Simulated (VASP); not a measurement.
# TiAu (P1) in VASP: a series of runs

The runs below take TiAu through single point, with PBEsol.

Program: VASP 6.6.1. These are calculated values, not measurements. Logs are shortened: lines on timing, memory, paths and dates and some standing lists are left out, and cuts for length are marked.

## Step 1: The cell of the first run

The typed cell holds 2 atoms: a = 2.986 Å, b = 2.986 Å, c = 4.554 Å, α = 90.00°, β = 90.00°, γ = 120.00°.

## Step 2: Single point, PBEsol

Input file INCAR:

```
SYSTEM = TiAu
PREC = Accurate ; ENCUT = 520
EDIFF = 1E-7 ; ISMEAR = 1
SIGMA = 0.1 ; LREAL = .FALSE.
LASPH = .TRUE. ; NELM = 80
ALGO = Normal ; ISIF = 2
LWAVE = .FALSE. ; LCHARG = .FALSE.
GGA = PS ; NBANDS = 18
```

Input file KPOINTS:

```
regular mesh
0
G
  6 6 4
  0 0 0
```

Input file POSCAR:

```
TiAu
1.0
    2.9864800000      0.0000000000      0.0000000000
   -1.4932400000      2.5863600000      0.0000000000
    0.0000000000      0.0000000000      4.5540200000
Ti Au
1 1
Direct
    0.9931100000      0.9742400000      0.0108600000
    0.3210700000      0.6870800000      0.5140700000
```

Potentials or basis: VASP PAW PBE potentials, release 64 (Ti_sv, Au).

Launch:

```sh
cat potpaw_PBE.64/Ti_sv/POTCAR potpaw_PBE.64/Au/POTCAR > POTCAR
mpirun -np 1 vasp_std > vasp.out
```

OUTCAR:

```text
SYSTEM = TiAu
   PREC = Accurate
   ENCUT = 520
   EDIFF = 1E-7
   ISMEAR = 1
   LREAL = .FALSE.
   LASPH = .TRUE.
   NELM = 80
   ISIF = 2
   GGA = PS

 ion  position               nearest neighbor table
   1  0.993  0.974  0.011-   2 2.77   2 2.79   2 2.86   2 2.88   2 2.92   2 2.94
   2  0.321  0.687  0.514-   1 2.77   1 2.79   1 2.86   1 2.88   1 2.92   1 2.94

  LATTYP: Found a hexagonal cell.
 ALAT       =     2.9864800000
 C/A-ratio  =     1.5248787871

  Lattice vectors:

 A1 = (   2.9864800000,   0.0000000000,   0.0000000000)
 A2 = (  -1.4932400000,   2.5863600000,   0.0000000000)
 A3 = (   0.0000000000,   0.0000000000,   4.5540200000)

Analysis of symmetry for initial positions (statically):
=====================================================================
 Subroutine PRICEL returns:
 Original cell was already a primitive cell.

 Routine SETGRP: Setting up the symmetry group for a
 hexagonal supercell.

 Subroutine GETGRP returns: Found  1 space group operations
 (whereof  1 operations were pure point group operations)
 out of a pool of 24 trial point group operations.

The static configuration has the point symmetry C_1 .

Analysis of symmetry for dynamics (positions and initial velocities):
=====================================================================
 Subroutine PRICEL returns:
 Original cell was already a primitive cell.

 Routine SETGRP: Setting up the symmetry group for a
 hexagonal supercell.

 Subroutine GETGRP returns: Found  1 space group operations
 (whereof  1 operations were pure point group operations)
 out of a pool of 24 trial point group operations.

The dynamic configuration has the point symmetry C_1 .

 Subroutine INISYM returns: Found  1 space group operations
 (whereof  1 operations are pure point group operations),
 and found     1 'primitive' translations

----------------------------------------------------------------------------------------

                                     Primitive cell

  volume of cell :      35.1758

  direct lattice vectors                    reciprocal lattice vectors
     2.986480000  0.000000000  0.000000000     0.334842356  0.193321889  0.000000000
    -1.493240000  2.586360000  0.000000000     0.000000000  0.386643777  0.000000000
     0.000000000  0.000000000  4.554020000     0.000000000  0.000000000  0.219586212

  length of vectors
     2.986480000  2.986473463  4.554020000     0.386642931  0.386643777  0.219586212

  position of ions in fractional coordinates (direct lattice)
     0.993110000  0.974240000  0.010860000
     0.321070000  0.687080000  0.514070000

  ion indices of the primitive-cell ions
   primitive index   ion index
                 1           1
                 2           2

----------------------------------------------------------------------------------------

 KPOINTS: regular mesh

Automatic generation of k-mesh.
 Grid dimensions read from file:
 generate k-points for:    6    6    4

 Generating k-lattice:

  Cartesian coordinates                     Fractional coordinates (reciprocal lattice)
     0.055807059  0.032220315  0.000000000     0.166666667  0.000000000  0.000000000
     0.000000000  0.064440630  0.000000000     0.000000000  0.166666667  0.000000000
     0.000000000  0.000000000  0.054896553     0.000000000  0.000000000  0.250000000

  Length of vectors
     0.064440489  0.064440630  0.054896553

  Shift w.r.t. Gamma in fractional coordinates (k-lattice)
     0.000000000  0.000000000  0.000000000

 Subroutine IBZKPT returns following result:
 ===========================================

 Found     76 irreducible k-points:

 Following reciprocal coordinates:
            Coordinates               Weight
  0.000000  0.000000  0.000000      1.000000
  0.166667  0.000000  0.000000      2.000000
  0.000000  0.166667  0.000000      2.000000
 -0.166667  0.166667  0.000000      2.000000
  0.333333  0.000000  0.000000      2.000000
  0.000000  0.333333  0.000000      2.000000
[... 16 lines left out ...]
  0.000000  0.166667  0.250000      2.000000
 -0.166667  0.166667  0.250000      2.000000
 [... further k-points ...]
   k-points           NKPTS =     76   k-points in BZ     NKDIM =     76   number of bands    NBANDS=     18
   number of dos      NEDOS =    301   number of ions     NIONS =      2
   total plane-waves  NPLWV =  20736
   dimension x,y,z NGX =    24 NGY =   24 NGZ =   36
   dimension x,y,z NGXF=    48 NGYF=   48 NGZF=   72
   ions per type =               1   1
   NGX,Y,Z   is equivalent  to a cutoff of  13.36, 13.36, 13.14 a.u.
   NGXF,Y,Z  is equivalent  to a cutoff of  26.72, 26.72, 26.28 a.u.
 SYSTEM =  TiAu
   PREC   = accura    normal or accurate (medium, high low for compatibility)
   ISTART =      0    job   : 0-new  1-cont  2-samecut
   ICHARG =      2    charge: 1-file 2-atom 10-const
   ISPIN  =      1    spin polarized calculation?
   LNONCOLLINEAR =      F non collinear calculations
   LSORBIT =      F    spin-orbit coupling
   LASPH  =      T    aspherical Exc in radial PAW
   ENCUT  =  520.0 eV  38.22 Ry    6.18 a.u.   5.55  5.55  8.47*2*pi/ulx,y,z
   NELM   =     80;   NELMIN=  2; NELMDL= -5     # of ELM steps
   EDIFF  = 0.1E-06   stopping-criterion for ELM
   LREAL  =      F    real-space projection
   EDIFFG = 0.1E-05   stopping-criterion for IOM
   NSW    =      0    number of steps for IOM
   IBRION =     -1    ionic relax: 0-MD 1-quasi-New 2-CG
   NFREE  =      0    steps in history (QN), initial steepest desc. (CG)
   ISIF   =      2    stress and relaxation
   ISYM   =      2    0-nonsym 1-usesym 2-fastsym
   POTIM  = 0.5000    time-step for ionic-motion
   TEBEG  =    0.0;   TEEND  =   0.0 temperature during run
   PSTRESS=    0.0 pullay stress
   NELECT =      23.0000    total number of electrons
   NUPDOWN=      -1.0000    fix difference up-down
   EMIN   =  10.00;   EMAX   =-10.00  energy-range for DOS
   EFERMI =   0.00;   METHOD = LEGACY
   ISMEAR =     1;   SIGMA  =   0.10  broadening in eV -4-tet -1-fermi 0-gaus
   EFERMI_NEDOS =   21; number of points for ismear=-14 and -15
   IALGO  =     38    algorithm
   IMIX   =      4    mixing-type and parameters
     AMIX     =   0.40;   BMIX     =  1.00
     AMIX_MAG =   1.60;   BMIX_MAG =  1.00
  volume/ion in A,a.u.               =      17.59       118.69
  Fermi-wavevector in a.u.,A,eV,Ry     =   1.420920  2.685149 27.470345  2.019013
  Thomas-Fermi vector in A             =   2.541784
   LORBIT       =      0    0 simple, 1 ext, 2 COOP (PROOUT), +10 PAW based schemes
   GGA     = PS    functional components
   LHFCALC =     F    Hartree Fock is set to
   AEXX    =    0.0000 exact exchange contribution
   IVDW    =     0    specifies the selected vdW correction
   LEPSILON=     F    determine dielectric tensor
   LRPA    =     F    only Hartree local field effects (RPA)
 non-spin polarized calculation
 Methfessel and Paxton  Order N= 1 SIGMA  =   0.10
  energy-cutoff  :      520.00
  volume of cell :       35.18
 maximum number of plane-waves:      1000
 NGX is ok and might be reduce to    24
   NGX = 11   NGY = 11   NGZ = 17

 number of electron      23.0000002 magnetization

 Free energy of the ion-electron system (eV)
  ---------------------------------------------------
  ext. energy  EPLUGINS =         0.00000000
  ---------------------------------------------------
  free energy    TOTEN  =       -12.54482889 eV

  energy without entropy =      -12.54243497  energy(sigma->0) =      -12.54403092

 E-fermi :   8.6900     XC(G=0): -12.1346

 val. band max:        8.6874272037   @ k =  -0.3333  -0.0000   0.2500
 cond. band min:       8.6947034754   @ k =  -0.1667   0.3333   0.5000
 fundamental gap:      0.0072762716
 Fermi energy:         8.6900171457

 k-point     1 :       0.0000    0.0000    0.0000
  band No.  band energies     occupation
      1     -48.1352      2.00000
      2     -24.5877      2.00000
      3     -24.2121      2.00000
      4     -24.2034      2.00000
      5       0.0833      2.00000
      6       2.6289      2.00000
[... 10 lines left out ...]
     17      15.1251      0.00000
     18      22.5436      0.00000

 k-point     2 :       0.1667    0.0000    0.0000
  band No.  band energies     occupation
      1     -48.1204      2.00000
      2     -24.5738      2.00000
      3     -24.3092      2.00000
      4     -24.2311      2.00000
      5       0.8602      2.00000
      6       2.9414      2.00000
[... 10 lines left out ...]
     17      15.0870      0.00000
     18      20.6605      0.00000

 k-point     3 :       0.0000    0.1667    0.0000
  band No.  band energies     occupation
      1     -48.1204      2.00000
      2     -24.5736      2.00000
      3     -24.3055      2.00000
      4     -24.2346      2.00000
      5       0.8510      2.00000
      6       2.9237      2.00000
[... 10 lines left out ...]
     17      15.0922      0.00000
     18      20.7484      0.00000

 k-point     4 :      -0.1667    0.1667    0.0000
  band No.  band energies     occupation
      1     -48.1204      2.00000
      2     -24.5740      2.00000
      3     -24.3135      2.00000
      4     -24.2271      2.00000
      5       0.8703      2.00000
      6       2.9580      2.00000
[... 375 lines left out ...]
      4     -24.2312      2.00000
      5       1.2247      2.00000
      6       3.1222      2.00000
[... 10 lines left out ...]
     17      17.6895      0.00000
     18      20.9447      0.00000

 k-point    23 :       0.0000    0.1667    0.2500
  band No.  band energies     occupation
      1     -48.1202      2.00000
      2     -24.5780      2.00000
      3     -24.3051      2.00000
      4     -24.2348      2.00000
      5       1.2179      2.00000
      6       3.1163      2.00000
[... 10 lines left out ...]
     17      17.7221      0.00000
     18      20.9690      0.00000

 k-point    24 :      -0.1667    0.1667    0.2500
  band No.  band energies     occupation
      1     -48.1202      2.00000
      2     -24.5780      2.00000
      3     -24.3132      2.00000
      4     -24.2271      2.00000
      5       1.2323      2.00000
      6       3.1298      2.00000
[... 10 lines left out ...]
     17      17.6539      0.00000
     18      20.9337      0.00000

 [... further k-points ...]

------------------------ aborting loop because EDIFF is reached ----------------------------------------

  FORCE on cell =-STRESS in cart. coord.  units (eV):
  Direction    XX          YY          ZZ          XY          YZ          ZX
  --------------------------------------------------------------------------------------
  -------------------------------------------------------------------------------------
  Total       -1.0962524     -2.0420844     -1.6300306     -0.3502350      0.0220841     -0.0165891
  in kB      -49.9318478    -93.0123806    -74.2442514    -15.9524208      1.0058828     -0.7555944
  external PRESSURE =     -72.3961599 kB  Pullay stress =       0.0000000 kB

 VOLUME and BASIS-vectors are now :
 -----------------------------------------------------------------------------
  energy-cutoff  :      520.00
  volume of cell :       35.18
      direct lattice vectors                 reciprocal lattice vectors
     2.986480000  0.000000000  0.000000000     0.334842356  0.193321889  0.000000000
    -1.493240000  2.586360000  0.000000000     0.000000000  0.386643777  0.000000000
     0.000000000  0.000000000  4.554020000     0.000000000  0.000000000  0.219586212

 POSITION                                       TOTAL-FORCE (eV/Angst)
 -----------------------------------------------------------------------------------
      1.51113      2.51974      0.04946        -0.149847      0.176539      0.077025
     -0.06711      1.77704      2.34109         0.149847     -0.176539     -0.077025
 -----------------------------------------------------------------------------------
    total drift:                                0.000199      0.000043      0.000128

  FREE ENERGIE OF THE ION-ELECTRON SYSTEM (eV)
  ---------------------------------------------------
  free  energy   TOTEN  =       -12.5448288890 eV

  energy  without entropy=      -12.5424349680  energy(sigma->0) =      -12.54403092
```

Run time: 42 s. Hardware: 1 thread of AMD EPYC 9R14, shared host; peak memory 0.16 GiB.

What came out:

```yaml
Free_energy: -12.5448 eV
Pressure: -7.2 GPa
Largest_force: 0.244 eV/Å
```

Forces on the atoms (eV/Å):
```
Ti  -0.150  0.177  0.077
Au   0.150 -0.177 -0.077
```

Caveat: the k points lie up to 0.40 Å⁻¹ apart; the PAW data sets were made with another functional, which shifts forces and pressure a little; spin-orbit coupling is left out, which moves the levels of the heavy elements.

## Step 3: Single point, PBEsol

Input file INCAR:

```
  PREC = Accurate
  ENCUT = 520
  EDIFF = 1E-6
  ISMEAR = 1
  SIGMA = 0.1
  LREAL = False
  LASPH = True
  NELM = 100
  ALGO = Normal
  ISIF = 2
  LWAVE = False
  LCHARG = False
  GGA = PS
  NBANDS = 18
```

Input file KPOINTS:

```
Automatic mesh
0
Gamma
  6 6 4
```

POSCAR is that of step 2.

Potentials or basis: VASP PAW PBE potentials, release 64 (Ti_sv, Au).

Launch:

```sh
cat potpaw_PBE.64/Ti_sv/POTCAR potpaw_PBE.64/Au/POTCAR > POTCAR
mpirun -np 1 vasp_std > vasp.out
```

Wall time 36 s (1 thread of AMD EPYC 9R14, shared host); peak memory 0.16 GiB.

It converged, with:

```
Free energy   : -12.5448 eV
Pressure      : -7.2 GPa
Largest force : 0.244 eV/Å
```

Forces on the atoms (eV/Å):
```
Ti  -0.150  0.177  0.077
Au   0.150 -0.177 -0.077
```

Stress tensor (GPa, compression positive):
```
-4.99 -1.60 -0.08
-1.60 -9.30  0.10
-0.08  0.10 -7.43
```

Levels at points of the mesh, in eV from the Fermi level:
```csv
k point,band 10,band 11,band 12,band 13,band 14,band 15
"(0.00, 0.00, 0.00)",-3.63,-0.96,0.10,0.80,0.85,2.10
"(0.50, 0.00, 0.00)",-2.20,-0.65,-0.45,0.62,2.16,3.11
"(0.00, 0.50, 0.00)",-2.08,-0.45,-0.41,0.64,2.23,3.10
"(0.50, 0.50, 0.00)",-2.34,-0.88,-0.44,0.63,2.17,3.12
"(0.00, 0.00, 0.50)",-3.78,-3.74,-0.13,1.03,1.11,2.09
"(0.50, 0.00, 0.50)",-1.45,-1.21,0.54,0.82,1.41,2.62
"(0.00, 0.50, 0.50)",-1.55,-1.41,0.73,0.82,1.36,2.71
"(0.50, 0.50, 0.50)",-1.41,-0.94,0.30,0.78,1.38,2.52
```

Caveat: the k points lie up to 0.40 Å⁻¹ apart; the PAW data sets were made with another functional, which shifts forces and pressure a little; spin-orbit coupling is left out, which moves the levels of the heavy elements.
